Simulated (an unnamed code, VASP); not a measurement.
**SiC (Moissanite) in two plane-wave programs**

Aim: how closely do two programs agree when they are given the same cell, functional and k mesh?

Program: the unnamed code. Level of theory: plane waves, with VASP 6.6.1 beside it; single point at PBEsol. Results are calculated unless marked as measured.

**1. The structure**

It takes space group P6_3mc (No. 186, hexagonal). Conventional cell: a = 3.076 Å, b = 3.076 Å, c = 5.048 Å, α = 90.00°, β = 90.00°, γ = 120.00°. Si has 4 C at 1.87 to 1.94 Å nearest. Nearest to C lie 4 Si at 1.87 to 1.94 Å. Farther neighbours are not listed.

**2. The unnamed code: single point, PBEsol**

The unnamed code runs on its default PAW (the set named soft_2) files.

With cell and atoms fixed, the geometry can't cause a difference; cores, projectors, grids and the points listed under the comparison can.

input.yaml reads:

```yaml
crystal:
  lattice:
    - [3.076, 0.0, 0.0]
    - [-1.538, 2.663894142, 0.0]
    - [0.0, 0.0, 5.048]
  atoms:
    - { symbol: Si, position: [0.6666666667, 0.3333333333, 0.5] }
    - { symbol: Si, position: [0.3333333333, 0.6666666667, 0.0] }
    - { symbol: C, position: [0.6666666667, 0.3333333333, 0.885] }
    - { symbol: C, position: [0.3333333333, 0.6666666667, 0.385] }
hamiltonian:
  xc: pbesol
  pseudopotentials: { kind: paw }
kpoints:
  mp_grid: { grid: [12, 12, 6] }
scf:
  occupations: { method: gaussian, width: 0.05 }
  n_extra_bands: 5
output:
  forces: true
  stress: true
  eigenvalues: true
  write_density: true
  write_potential: true
  elf: true
  volumetric_format: npy
```

The run is started by

```console
> dft run input.yaml --threads 2 --pin off --max-ram 4608MiB --backend cpu --events-out ev --progress --plain --runs-dir out
```

Numbers of over 12 decimals in the logs are rounded to 6 here.

The program printed:

```text
scf.n_extra_bands = 5 over 8 filled bands (N_el = 16.0): the run solves 13 bands
Engine: dft, aarch64-unknown-linux-gnu
Pseudopotentials: kind: paw
Pseudopotential: Si, paw, valence charge 4, recommended cutoff 420 eV (normal), Si.paw
Pseudopotential: C, paw, valence charge 4, recommended cutoff 420 eV (normal), C.paw
Functional definition: PBEsol
  exchange = pbesol_x
  correlation = pbesol_c
Crystal: 4 atoms, lattice volume = 41.364 Å³
Basis set: ecut = 420 eV, 785 PW (Γ), exchange–correlation on 48×48×72 points (8 copies of the dense FFT grid, shifted against one another)
Bands: 13, of which v1, the nominal top of the filled ones, is band 8 counted from 1 (7 counted from 0)
Symmetry: 12 space group operations
Space group: P63mc (ITA 186), of the structure as read, at distance tolerance 3.5e-5 Å
k-points: 76 of 864 (time reversal used)
Non-local potential: Si, projectors of the file, l = 0: 2, l = 1: 2, l = 2: 2
Non-local potential: C, projectors of the file, l = 0: 2, l = 1: 2, l = 2: 1
PAW form: soft (Blöchl's): semilocal exchange-correlation on the pseudo side does not see the compensation charge
PAW frozen core: Si, regenerated for the run's functional, and the local potential with it (the file was generated under x = pbe(κ = 0.804, μ = 0.219515), c = pbe(β = 0.066725))
PAW frozen core: C, regenerated for the run's functional, and the local potential with it (the file was generated under x = pbe(κ = 0.804, μ = 0.219515), c = pbe(β = 0.066725))
PAW one-centre angular grid: Si, 110 points (default); XC on 64 Gauss nodes
PAW one-centre angular grid: C, 110 points (default); XC on 64 Gauss nodes
Initial density: superposition of atomic densities (neutral atoms: chi_scale 0, normalization atom), corrected by the library's trained network
Initial wavefunctions: pseudopotential atomic-orbital guess
Functional: x = pbesol(κ = 0.804, μ = 0.123457), c = pbesol(β = 0.046)
SCF iter   1: F=—  HF=-1737.379020 eV  |F-HF|=—  |Δ(HF+E_count)|=         —  Δρ=8.41e-3  dr2=3.58e-2  ethr=1.77e-3  ⟨swp⟩=5.4  Hψ=6353  notcnv=0
preconditioner: auto → none  [insulator: Δε(μ)=2.052 eV  Ē_g=12.367 eV  σ=0.050 eV  W_gap=1.00  n_scr=2 (ndim 8)  ℏωp=23.1 eV  f_vac=0.000  D(μ)=0.00/eV (n_scr^D=0)  ε∞_Penn≈4.5]
SCF iter   2: F=—  HF=-1737.369162 eV  |F-HF|=—  |Δ(HF+E_count)|=   9.86e-3  Δρ=2.40e-3  dr2=1.92e-3  ethr=2.24e-4  ⟨swp⟩=2.7  Hψ=2415  notcnv=0  defer=76
SCF iter   3: F=—  HF=-1737.368635 eV  |F-HF|=—  |Δ(HF+E_count)|=   5.28e-4  Δρ=7.64e-4  dr2=1.75e-4  ethr=1.20e-5  ⟨swp⟩=2.0  Hψ=1389  notcnv=0  defer=76
SCF iter   4: F=—  HF=-1737.368629 eV  |F-HF|=—  |Δ(HF+E_count)|=   6.13e-6  Δρ=1.07e-4  dr2=2.43e-6  ethr=1.09e-6  ⟨swp⟩=2.0  Hψ=1518  notcnv=0  defer=76
SCF iter   5: F=—  HF=-1737.368638 eV  |F-HF|=—  |Δ(HF+E_count)|=   9.62e-6  Δρ=9.95e-6  dr2=3.62e-8  ethr=1.52e-8  ⟨swp⟩=2.0  Hψ=1523  notcnv=0  defer=76
SCF iter   6: F=-1737.368638 eV  HF=-1737.368638 eV  |F-HF|=5.52e-10  |Δ(HF+E_count)|=   7.99e-9  Δρ=2.78e-6  dr2=2.12e-9  ethr=2.26e-10  ⟨swp⟩=9.6  Hψ=6766  notcnv=0
SCF 1 converged in 6 iterations: F = -1737.368638 eV  dr2 = 2.12e-9
  greatest PAW one-centre occupation: 0.644 electrons in one spin orbital (limit 2), on the C atom at site 3 (counted from 0), in its partial waves of l = 0
SCF converged after 6 iterations
Free energy (F): -1737.368638 eV
Harris-Foulkes:  -1737.368638 eV  (|F-HF|=5.52e-10)
Internal energy: -1737.368638 eV  (E = F + TS)
E sigma→0 (E₀):  -1737.368638 eV
Fermi energy:    10.803095 eV
--- Per-component energies (eV) ---
  E_band       = 56.218223
  E_kinetic    = 270.809573
  E_local      = -209.798144  (includes V_loc(G=0)·N_el)
  E_nonlocal   = 103.963790
  E_hartree    = 64.143971
  E_xc         = -209.347593
  E_vxc        = -218.435352  (∫ρ·V_xc dr)
  E_paw        = -1188.674701  (= ΣΔE_a)
  E_vpaw       = -18.609274  (= ΣTr[D̂ρ^β])
  E_aug_tail   = 0.000028  (compensation charges beyond the density's cutoff)
  E_ewald      = -568.570884
  E_core_change = 0.105322  (= ΣΔE_core)
  E_smearing   = -0.000000  (= −TS)
  E_closure    = -0.000000  (closes the sum)
  Σ components = -1737.368638   (vs F -1737.368638, Δ=0.00e0)
--- Forces (eV/Å), atoms counted from 1 ---
  atom   1  Si     0.00000000     0.00000000     0.74721439
  atom   2  Si     0.00000000    -0.00000000     0.74721439
  atom   3  C     -0.00000000     0.00000000    -0.74721746
  atom   4  C     -0.00000000    -0.00000000    -0.74721746
  max |Σ_I F_I| component: 6.14e-6 eV/Å
--- Stress (GPa, compression-positive) ---
        1.886276      -0.000000       0.000000
        0.000000       1.886276       0.000000
        0.000000       0.000000      -2.990314
  P = ⅓ Tr σ = 0.2607 GPa (2.607 kbar)
--- Band table (eV; the first three rows and the last of 76) ---
  k-point 0: bands = [... 4 lower, 8.1596, 9.4453, 9.4453, 9.7185, 14.2787, 15.6743, 16.1538, 16.1538, ... 1 higher]
  k-point 1: bands = [... 4 lower, 8.2341, 8.9366, 9.3454, 9.3454, 14.4033, 16.1979, 16.1979, 16.2595, ... 1 higher]
  k-point 2: bands = [... 4 lower, 8.4447, 8.4447, 9.0842, 9.0842, 14.7711, 16.1084, 16.3945, 16.3945, ... 1 higher]
  k-point 75: bands = [... 4 lower, 3.7987, 3.7987, 7.9620, 7.9620, 14.4545, 14.4545, 15.5634, 15.5634, ... 1 higher]
```

Run time: 5.5 s. Hardware: 2 threads of Arm Neoverse N1, shared host; peak memory 0.32 GiB.

The column dr2 measures how far the density is from self-consistency, as an energy; F and HF (Harris–Foulkes) agree once it is small.

The run ends at a pressure of 0.26 GPa, with forces up to 0.75 eV/Å.

**3. VASP: single point, PBEsol**

The same cell, functional, mesh and smearing now go to VASP, with its own data sets and cutoff.

Lines of VASP's logs that name or quote its potential files are left out.

INCAR reads:

```
SYSTEM = SiC
PREC = Accurate
ENCUT = 520
EDIFF = 1E-05
NELM = 100
ISMEAR = 0
SIGMA = 0.05
LREAL = .FALSE.
ALGO = Normal
GGA = PS
NBANDS = 14
LORBIT = 11
LWAVE = .FALSE.
LCHARG = .FALSE.
KPAR = 8
```

POSCAR reads:

```
SiC
1.0
    3.0760000000      0.0000000000      0.0000000000
   -1.5380000000      2.6638941420      0.0000000000
    0.0000000000      0.0000000000      5.0480000000
Si C
2 2
Direct
    0.6666666667      0.3333333333      0.5000000000
    0.3333333333      0.6666666667      0.0000000000
    0.6666666667      0.3333333333      0.8850000000
    0.3333333333      0.6666666667      0.3850000000
```

KPOINTS reads:

```
Automatic mesh
0
Gamma
12 12 6
0 0 0
```

Potentials, in the order of the species: Si and C (PBE family, release 64).

The run is started by

```console
> mpirun -np 8 vasp_std
```

The program printed:

```text
[banner, memory and clock lines left out]
running    8 mpi-ranks, on    1 nodes
 distrk:  each k-point on    1 cores,    8 groups
 distr:  one band on    1 cores,    1 groups

 POSCAR found type information on POSCAR SiC
 POSCAR found :  2 types and       4 ions
|                                                                             |
|           W    W    AA    RRRRR   N    N  II  N    N   GGGG   !!!           |
|           W    W   A  A   R    R  NN   N  II  NN   N  G    G  !!!           |
|           W    W  A    A  R    R  N N  N  II  N N  N  G       !!!           |
|           W WW W  AAAAAA  RRRRR   N  N N  II  N  N N  G  GGG   !            |
|           WW  WW  A    A  R   R   N   NN  II  N   NN  G    G                |
|           W    W  A    A  R    R  N    N  II  N    N   GGGG   !!!           |
|                                                                             |
|     For optimal performance we recommend to set                             |
|       NCORE = 2 up to number-of-cores-per-socket                            |
|     NCORE specifies how many cores store one orbital (NPAR=cpu/NCORE).      |
|     This setting can greatly improve the performance of VASP for DFT.       |
|     The default, NCORE=1 might be grossly inefficient on modern             |
|     multi-core architectures or massively parallel machines. Do your        |
|     Unfortunately you need to use the default for GW and RPA                |
|     calculations (for HF NCORE is supported but not extensively tested      |
|     yet).                                                                   |
|                                                                             |

|                                                                             |
|               ----> ADVICE to this user running VASP <----                  |
|                                                                             |
|     You enforced a specific xc type in the INCAR file but a different       |
|     [... a line on the potential file left out ...]
|     I HOPE YOU KNOW WHAT YOU ARE DOING!                                     |
|                                                                             |

 LDA part: xc-table for (Slater+PW92), standard interpolation
 POSCAR, INCAR and KPOINTS ok, starting setup
 FFT: planning ... GRIDC
 FFT: planning ... GRID_SOFT
 FFT: planning ... GRID
 WAVECAR not read
 entering main loop
       N       E                     dE             d eps       ncg     rms          rms(c)
DAV:   1     0.283024704470E+02    0.28302E+02   -0.72910E+03  2128   0.102E+03
DAV:   2    -0.324978578567E+02   -0.60800E+02   -0.55060E+02  3036   0.171E+02
DAV:   3    -0.353861717609E+02   -0.28883E+01   -0.28724E+01  2926   0.352E+01
DAV:   4    -0.354133459582E+02   -0.27174E-01   -0.27168E-01  2434   0.411E+00
DAV:   5    -0.354136990043E+02   -0.35305E-03   -0.35301E-03  2914   0.439E-01    0.124E+01
DAV:   6    -0.319307364285E+02    0.34830E+01   -0.79062E+00  2734   0.172E+01    0.571E+00
DAV:   7    -0.318168628614E+02    0.11387E+00   -0.10121E+00  2934   0.620E+00    0.241E+00
DAV:   8    -0.317889816264E+02    0.27881E-01   -0.56600E-02  2488   0.155E+00    0.576E-01
DAV:   9    -0.317858811099E+02    0.31005E-02   -0.75633E-03  2722   0.592E-01    0.121E-01
DAV:  10    -0.317860094917E+02   -0.12838E-03   -0.56490E-04  2596   0.160E-01    0.534E-02
DAV:  11    -0.317860141089E+02   -0.46172E-05   -0.35872E-05  2626   0.481E-02
   1 F= -.31786014E+02 E0= -.31786014E+02  d E =-.291246E-13
```

Hardware: 8 MPI ranks of AMD EPYC 7R43 (Zen 3), shared host.

OUTCAR, selected parts (step 3):

```text
ion  position               nearest neighbor table
   1  0.667  0.333  0.500-   4 1.87   4 1.87   4 1.87   3 1.94   2 3.09   2 3.09   2 3.09   2 3.09
                             2 3.09   2 3.09
   2  0.333  0.667  0.000-   3 1.87   3 1.87   3 1.87   4 1.94   1 3.09   1 3.09   1 3.09   1 3.09
                             1 3.09   1 3.09
   3  0.667  0.333  0.885-   2 1.87   2 1.87   2 1.87   1 1.94
   4  0.333  0.667  0.385-   1 1.87   1 1.87   1 1.87   2 1.94

  LATTYP: Found a hexagonal cell.
 ALAT       =     3.0760000000
 C/A-ratio  =     1.6410923277

 Subroutine GETGRP returns: Found 12 space group operations
 (whereof  6 operations were pure point group operations)

The static configuration has the point symmetry C_3v.
 The point group associated with its full space group is C_6v.

 Found     76 irreducible k-points:

   k-points           NKPTS =     76   k-points in BZ     NKDIM =     76   number of bands    NBANDS=     14

   dimension x,y,z NGX =    24 NGY =   24 NGZ =   40
   dimension x,y,z NGXF=    48 NGYF=   48 NGZF=   80

   ENCUT  =  520.0 eV  38.22 Ry    6.18 a.u.   5.72  5.72  9.39*2*pi/ulx,y,z

   NELECT =      16.0000    total number of electrons

 k-points in reciprocal lattice and weights: Automatic mesh
   0.00000000  0.00000000  0.00000000       0.001
   0.08333333 -0.00000000  0.00000000       0.007
   0.16666667 -0.00000000  0.00000000       0.007
   0.25000000 -0.00000000  0.00000000       0.007
   0.33333333  0.00000000  0.00000000       0.007
   0.41666667 -0.00000000  0.00000000       0.007
   0.50000000 -0.00000000  0.00000000       0.003
   0.08333333  0.08333333  0.00000000       0.007
   0.16666667  0.08333333  0.00000000       0.014
[...]
0.33333333  0.25000000  0.50000000       0.014
   0.33333333  0.33333333  0.50000000       0.002

 average (electrostatic) potential at core
       1 -80.1240       2 -80.1240       3 -44.9328       4 -44.9328

 E-fermi :   8.5818

 k-point     1 :       0.0000    0.0000    0.0000
  band No.  band energies     occupation
    ...
      4       6.7979      2.00000
      5       6.7979      2.00000
      6       8.0839      2.00000
      7       8.0839      2.00000
      8       8.3536      2.00000
      9      12.9232      0.00000
     10      14.3263      0.00000
     11      14.7902      0.00000
     12      14.7902      0.00000
     13      15.8421      0.00000
    ...

 k-point     2 :       0.0833   -0.0000    0.0000
  band No.  band energies     occupation
    ...
      4       6.1144      2.00000
      5       6.5870      2.00000
      6       7.6319      2.00000
      7       8.0138      2.00000
      8       8.2686      2.00000
      9      13.3242      0.00000
     10      14.3149      0.00000
     11      14.7804      0.00000
     12      15.0659      0.00000
     13      16.0085      0.00000
    ...

 k-point     3 :       0.1667   -0.0000    0.0000
  band No.  band energies     occupation
    ...
      4       4.6223      2.00000
      5       6.1098      2.00000
      6       6.5201      2.00000
      7       7.7866      2.00000
      8       7.9820      2.00000
      9      12.9778      0.00000
     10      14.8255      0.00000
     11      15.2341      0.00000
     12      15.3825      0.00000
     13      15.6903      0.00000
    ...

  Total        0.5904516      0.5904516     -0.6887553      0.0000000      0.0000000      0.0000000
  in kB       22.8703221     22.8703221    -26.6779760      0.0000000      0.0000000      0.0000000
  external PRESSURE =       6.3542227 kB  Pullay stress =       0.0000000 kB

  energy-cutoff  :      520.00
  volume of cell :       41.36
      direct lattice vectors                 reciprocal lattice vectors
     3.076000000  0.000000000  0.000000000     0.325097529  0.187695146  0.000000000
    -1.538000000  2.663894142  0.000000000     0.000000000  0.375390292  0.000000000
     0.000000000  0.000000000  5.048000000     0.000000000  0.000000000  0.198098257

 POSITION                                       TOTAL-FORCE (eV/Angst)
 -----------------------------------------------------------------------------------
      1.53800      0.88796      2.52400        -0.000000     -0.000000      0.751543
     -0.00000      1.77593      0.00000         0.000000      0.000000      0.751543
      1.53800      0.88796      4.46748         0.000000      0.000000     -0.751543
     -0.00000      1.77593      1.94348        -0.000000     -0.000000     -0.751543
 -----------------------------------------------------------------------------------
    total drift:                                0.000000      0.000000      0.001077

  FREE ENERGIE OF THE ION-ELECTRON SYSTEM (eV)
  ---------------------------------------------------
  free  energy   TOTEN  =       -31.7860141089 eV

  energy  without entropy=      -31.7860141089  energy(sigma->0) =      -31.78601411

 total charge
# of ion       s       p       d       tot
------------------------------------------
    1        0.710   0.969   0.000   1.679
    2        0.710   0.969   0.000   1.679
    3        0.834   1.703   0.000   2.537
    4        0.834   1.703   0.000   2.537
--------------------------------------------------
tot          3.087   5.343   0.000   8.430

[... 3 further parts left out ...]
```

The run ends at a pressure of 0.64 GPa, with forces up to 0.75 eV/Å.

**4. Differences**

Known differences besides the potentials themselves: the cutoff is 420 eV in the unnamed code and 520 eV in VASP; the unnamed code makes its cores anew for this functional, VASP keeps those of its PBE data sets; VASP leaves aspherical gradient terms in its spheres out (LASPH is not set), the unnamed code keeps them. Total energies have different zeros and are not compared.

Compared:

| quantity | unnamed code | VASP | difference |
| --- | --- | --- | --- |
| pressure (GPa) | 0.26 | 0.64 | -0.37 |
| pressure without the unnamed code's Pulay correction (GPa) | -0.04 | 0.64 | -0.67 |
| gap on the k mesh (eV) | 2.170 | 2.162 | +0.008 |

Forces (eV/Å; atoms numbered as in POSCAR):

| atom | unnamed code x, y, z | VASP x, y, z |
| --- | --- | --- |
| Si1 | 0.000, 0.000, 0.747 | 0.000, 0.000, 0.752 |
| Si2 | 0.000, 0.000, 0.747 | 0.000, 0.000, 0.752 |
| C3 | 0.000, 0.000, -0.747 | 0.000, 0.000, -0.752 |
| C4 | 0.000, 0.000, -0.747 | 0.000, 0.000, -0.752 |

The forces differ by 2.5 meV/Å r.m.s., which is 0.6 % of the r.m.s. force of 0.43 eV/Å (both taken over all components). A gap on the mesh is an upper bound, since the band edges may lie between its points. The unnamed code's pressure holds a Pulay correction of 0.30 GPa; VASP's holds none.

**5. Summary of results**

| Property | Result |
| --- | --- |
| r.m.s. force difference (single point, PBEsol) | 0.58 % of the r.m.s. force |

**Reading.** The r.m.s. force difference is 0.58 % of the r.m.s. force (single point, PBEsol), within the 3 % picked in this series as the mark of a large difference. 1 further run of this series is not shown here. How closely two codes agree says nothing of how well the functional describes the real material.

[Lines on the potential files, build, host, timing and source positions are cut from VASP's logs without a mark.]

[Logs are printed without paths, hosts, clocks, repeated set-up lines and the standing remarks that a program may print on its own settings, such as how far it seeks lower states.]

[Hosts, paths, dates, database ids (printed as entryN), source tags and the programs' standing remarks are cut or masked in the printed files.]
